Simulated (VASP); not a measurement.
# Dynamics of SiMo3 at finite temperature

Wanted: temperature and structure of SiMo3 along a short trajectory. The start is a cell from a database of measured crystal structures.

Method: PBE; plane waves and PAW (Mo, Si), in VASP 6.6.1.

This is a report of a sequence of runs, with most program output left out.

### Step 1. The structure

The structure is cubic, space group Pm-3n (No. 223). The conventional cell has a = 4.889 Å, b = 4.889 Å, c = 4.889 Å, α = 90.00°, β = 90.00°, γ = 90.00°. Nearest to Mo lie 2 Mo at 2.44 Å and 4 Si at 2.73 Å. Si has 12 Mo at 2.73 Å nearest. Farther neighbours are not listed.

Coordinates:

```xyz
8
Lattice="4.8890 0.0000 0.0000 0.0000 4.8890 0.0000 0.0000 0.0000 4.8890" Properties=species:S:1:pos:R:3 pbc="T T T"
Mo    0.0000    2.4445    1.2223
Mo    0.0000    2.4445    3.6668
Mo    2.4445    1.2223    0.0000
Mo    3.6668    0.0000    2.4445
Mo    2.4445    3.6668    0.0000
Mo    1.2223    0.0000    2.4445
Si    2.4445    2.4445    2.4445
Si    0.0000    0.0000    0.0000
```

### Step 2. Relax the host

The later steps need the crystal at this functional's own lattice; a raised cutoff keeps the stress reliable while the cell changes.

File INCAR:

```
SYSTEM = SiMo3
PREC = Accurate
ENCUT = 350
EDIFF = 1E-06
NELM = 120
ISMEAR = 1
SIGMA = 0.15
LREAL = .FALSE.
ALGO = Normal
GGA = PE
NBANDS = 30
LASPH = .TRUE.
LORBIT = 11
LWAVE = .FALSE.
LCHARG = .FALSE.
KPAR = 4
IBRION = 2
NSW = 40
ISIF = 3
EDIFFG = -0.02
POTIM = 0.4
```

File POSCAR:

```
SiMo3
1.0
    4.8890000000      0.0000000000      0.0000000000
    0.0000000000      4.8890000000      0.0000000000
    0.0000000000      0.0000000000      4.8890000000
Mo Si
6 2
Direct
    0.0000000000      0.5000000000      0.2500000000
    0.0000000000      0.5000000000      0.7500000000
    0.5000000000      0.2500000000      0.0000000000
    0.7500000000      0.0000000000      0.5000000000
    0.5000000000      0.7500000000      0.0000000000
    0.2500000000      0.0000000000      0.5000000000
    0.5000000000      0.5000000000      0.5000000000
    0.0000000000      0.0000000000      0.0000000000
```

File KPOINTS:

```
Automatic mesh
0
Gamma
5 5 5
0 0 0
```

The projector-augmented-wave data sets are Mo and Si (PBE family, release 64).

Run with:

```console
$ mpirun -np 4 vasp_std
```

It took 9.8 s on 4 MPI ranks of AMD EPYC 9R45, shared host; peak memory 0.6 GiB; 37 s of CPU time.

The k-mesh is coarse for a metal. The data set Mo keeps the semicore shell frozen, which is cheaper and a little less accurate. The run keeps the 48 symmetry operations of its start, so it cannot find a distortion of lower symmetry.

Little changed from the start: no atom moved by 0.005 Å and no cell edge by 0.1 %.

This step gave:

```yaml
electronic_cycles: 28
electrons: 44
free_energy_toten: -79.3335 eV
energy_at_zero_smearing: -79.3350 eV
fermi_energy: 8.198 eV
labelled_metallic_from_the_levels_on_this_mesh: yes
```

The run ended after 3 ionic steps, 0.000 eV below its first step, once forces and stress met EDIFFG = -0.02.

### Step 3. Molecular dynamics, ensemble langevin, n steps 90

System of this step: SiMo3. The structure is cubic, space group Pm-3n (No. 223). The conventional cell has a = 4.886 Å, b = 4.886 Å, c = 4.886 Å, α = 90.00°, β = 90.00°, γ = 90.00°. Nearest to Mo lie 2 Mo at 2.44 Å and 4 Si at 2.73 Å. Nearest to Si lie 12 Mo at 2.73 Å. Farther neighbours are not listed.

Few k-points, a looser threshold and, at fixed cell, a modest cutoff make many steps affordable, at some cost in the accuracy of forces and more in that of pressure. The electronic smearing is set to the highest ionic temperature of the stage, and to no less than 300 K.

File INCAR:

```
SYSTEM = SiMo3
PREC = Normal
ENCUT = 220
EDIFF = 1E-04
NELM = 120
ISMEAR = -1
SIGMA = 0.1034
LREAL = Auto
ALGO = VeryFast
GGA = PE
NBANDS = 112
LASPH = .TRUE.
LWAVE = .FALSE.
LCHARG = .FALSE.
KPAR = 4
IBRION = 0
NSW = 90
POTIM = 2
TEBEG = 1200
TEEND = 1200
ISYM = 0
ISIF = 2
NELMIN = 4
MAXMIX = 40
NBLOCK = 1
RANDOM_SEED = 567289 0 0
NWRITE = 1
MDALGO = 3
LANGEVIN_GAMMA = 10 10
```

File POSCAR:

```
SiMo3
1.0
   -4.8855322798      4.8855322798      4.8855322798
    4.8855322798     -4.8855322798      4.8855322798
    4.8855322798      4.8855322798     -4.8855322798
Mo Si
24 8
Direct
    0.3750000000      0.1250000000      0.2500000000
    0.8750000000      0.6250000000      0.2500000000
    0.8750000000      0.1250000000      0.7500000000
    0.3750000000      0.6250000000      0.7500000000
    0.6250000000      0.3750000000      0.2500000000
    0.1250000000      0.8750000000      0.2500000000
    0.1250000000      0.3750000000      0.7500000000
    0.6250000000      0.8750000000      0.7500000000
    0.1250000000      0.2500000000      0.3750000000
    0.6250000000      0.7500000000      0.3750000000
    0.6250000000      0.2500000000      0.8750000000
    0.1250000000      0.7500000000      0.8750000000
    0.2500000000      0.6250000000      0.3750000000
    0.7500000000      0.1250000000      0.3750000000
    0.7500000000      0.6250000000      0.8750000000
    0.2500000000      0.1250000000      0.8750000000
    0.3750000000      0.2500000000      0.6250000000
    0.8750000000      0.7500000000      0.6250000000
    0.8750000000      0.2500000000      0.1250000000
    0.3750000000      0.7500000000      0.1250000000
    0.2500000000      0.3750000000      0.1250000000
    0.7500000000      0.8750000000      0.1250000000
    0.7500000000      0.3750000000      0.6250000000
    0.2500000000      0.8750000000      0.6250000000
    0.5000000000      0.5000000000      0.5000000000
    0.0000000000      0.0000000000      0.5000000000
    0.0000000000      0.5000000000      0.0000000000
    0.5000000000      0.0000000000      0.0000000000
    0.0000000000      0.0000000000      0.0000000000
    0.5000000000      0.5000000000      0.0000000000
    0.5000000000      0.0000000000      0.5000000000
    0.0000000000      0.5000000000      0.5000000000
```

File KPOINTS:

```
Automatic mesh
0
Gamma
2 2 2
0 0 0
```

Run with:

```console
$ mpirun -np 4 vasp_std
```

The job ended after 15 min (4 MPI ranks; peak memory 1.4 GiB).

The trajectory, sampled:

```
time (fs)  T (K)  potential (meV/atom)
      2.0   1232                   0.0
     14.0    989                  42.8
     26.0    620                 118.7
     38.0    484                 145.7
     50.0    643                 133.1
     62.0    825                 116.7
     74.0    985                  99.9
     86.0   1064                  93.7
     96.0   1040                 108.7
    108.0    651                 137.3
    120.0    659                 134.8
    132.0    838                 119.9
    144.0   1056                 102.3
    156.0   1249                  84.0
    168.0   1255                  93.1
    180.0   1054                 132.1
```

Mean square displacement at the end: Mo 0.021 Å², Si 0.027 Å².

Positions (Å) and forces (eV/Å) at 180.0 fs:

```xyz
32
Lattice="-4.886 4.886 4.886 4.886 -4.886 4.886 4.886 4.886 -4.886" Properties=species:S:1:pos:R:3:forces:R:3 pbc="T T T"
Mo    0.007    2.380    1.317   -1.672   -0.342   -0.449
Mo   -0.323    2.341    6.099    2.946    0.850    2.255
Mo   -0.203    7.355    1.434    0.815   -0.619   -1.825
Mo    4.646    2.350    1.315    1.648    0.897   -0.191
Mo   -0.166    2.396    3.748    0.674    0.254   -0.075
Mo    4.579   -2.574    3.795    2.201    0.212   -0.734
Mo    4.923    2.567   -1.174   -1.177   -1.169    2.006
Mo    4.776    2.551    3.830   -0.151   -1.881   -0.597
Mo    2.402    1.167    0.109   -1.657    0.165   -0.278
Mo    2.363    1.197    5.026   -0.171    0.009   -0.399
Mo    2.212    6.017    0.124    0.723   -0.151   -0.440
Mo    7.164    1.072    0.098    0.025    2.334    0.233
Mo    3.610   -0.123    2.542   -1.380    0.665    0.752
Mo   -1.277    4.892    2.575   -1.581   -0.589   -0.713
Mo    3.555    4.779    2.502   -0.519    0.385    0.274
Mo    3.546    4.887   -2.258   -0.744   -0.057   -0.956
Mo    2.256    3.585    0.007    1.414   -0.322    0.965
Mo    2.288    3.770    5.064   -0.137   -2.249   -0.097
Mo   -2.510    3.484    5.110   -2.195    2.248   -1.863
Mo    2.462   -1.175    4.939   -1.293   -0.886    0.370
Mo    1.060    0.053    2.496    0.999   -0.594    0.808
Mo    1.097   -0.040    7.326    0.092   -0.021    1.090
Mo    1.029    4.656    2.618    1.650    1.894   -0.686
Mo    5.896    0.049    2.567    1.109   -0.882   -0.574
Si    2.393    2.370    2.638   -0.366   -0.133   -0.306
Si    7.213   -2.509    2.545   -0.954    0.390    0.213
Si    2.324    7.175    2.446   -0.555    0.133    1.745
Si    2.350    7.311   -2.317   -0.482    0.193   -0.574
Si    4.844    4.799   -4.745   -0.236    0.772   -0.484
Si    4.691    5.036    0.073    0.666   -2.351    0.152
Si    0.075    4.755    0.146   -2.653    0.687   -0.223
Si   -0.381    4.828    4.939    2.959    0.159    0.600
```

This step gave:

```
electronic cycles                          : 463
electrons                                  : 176
mean temperature over the second half      : 963.0 K
mean potential energy over the second half : -9.790 eV/atom
```

Second half of the stage. The pair distribution g(r) by r; read off at these points:

```
r (Å)  Mo-Mo  Mo-Si  Si-Si
 0.04      0      0      0
 0.30      0      0      0
 0.64      0      0      0
 0.90      0      0      0
 1.16      0      0      0
 1.41      0      0      0
 1.76      0      0      0
 2.01      0      0      0
 2.27  0.531      0      0
 2.44   1.89  0.563      0
 2.61  0.504   5.31      0
 2.87   2.87   3.76      0
 2.96   5.22   1.28      0
 3.13   2.59      0      0
 3.39  0.029      0      0
 3.73      0      0      0
 3.99      0      0   1.14
 4.24   0.15   1.62   6.45
 4.59   3.89   1.16  0.772
 4.84   1.56      0   3.23
 5.10  0.258      0   1.19
 5.36  0.878  0.634      0
 5.70   1.59   2.80      0
 5.96  0.142  0.052      0
```

Beyond half the shortest lattice vector, 4.2 Å, g(r) counts periodic images.

From every step, with the plain mean of all displacements taken off; figures from the saved frames alone differ a little. Mean square displacement against time:

```
time (fs)  Mo (Å²)  Si (Å²)
      2.0   1.0e-4   5.0e-4
      6.0   0.0011   0.0044
     12.0   0.0038   0.0149
     16.0   0.0064   0.0241
     22.0   0.0108   0.0368
     26.0   0.0138    0.042
     30.0   0.0165   0.0428
     36.0   0.0199   0.0387
     40.0   0.0215   0.0343
     44.0   0.0225   0.0293
     50.0   0.0229   0.0238
     54.0   0.0227   0.0217
     60.0   0.0216   0.0209
     64.0   0.0205   0.0208
     68.0   0.0195   0.0209
     74.0   0.0181   0.0201
     78.0   0.0175   0.0201
     82.0   0.0174   0.0202
     88.0   0.0179   0.0204
     92.0   0.0189   0.0214
     98.0   0.0211   0.0245
    102.0   0.0224   0.0269
    106.0   0.0236   0.0281
    112.0   0.0249   0.0283
    116.0   0.0249   0.0271
    120.0   0.0245    0.026
    126.0   0.0232   0.0265
    130.0   0.0215   0.0268
    136.0   0.0187   0.0278
    140.0    0.017   0.0286
    144.0   0.0157   0.0279
    150.0   0.0143   0.0251
    154.0   0.0138   0.0225
    158.0   0.0138     0.02
    164.0    0.015   0.0201
    168.0   0.0163   0.0217
    174.0    0.019    0.025
    178.0   0.0211   0.0265
```

(Continued in part 2 of 2.)

[Lines on the potential files, build, host, timing and source positions are cut from VASP's logs without a mark.]

[Logs are printed without paths, hosts, clocks, repeated set-up lines and the standing remarks that a program may print on its own settings, such as how far it seeks lower states.]

[Hosts, paths, dates, database ids (printed as entryN), source tags and the programs' standing remarks are cut or masked in the printed files.]

[Runs that stopped without an error message from VASP are left out.]
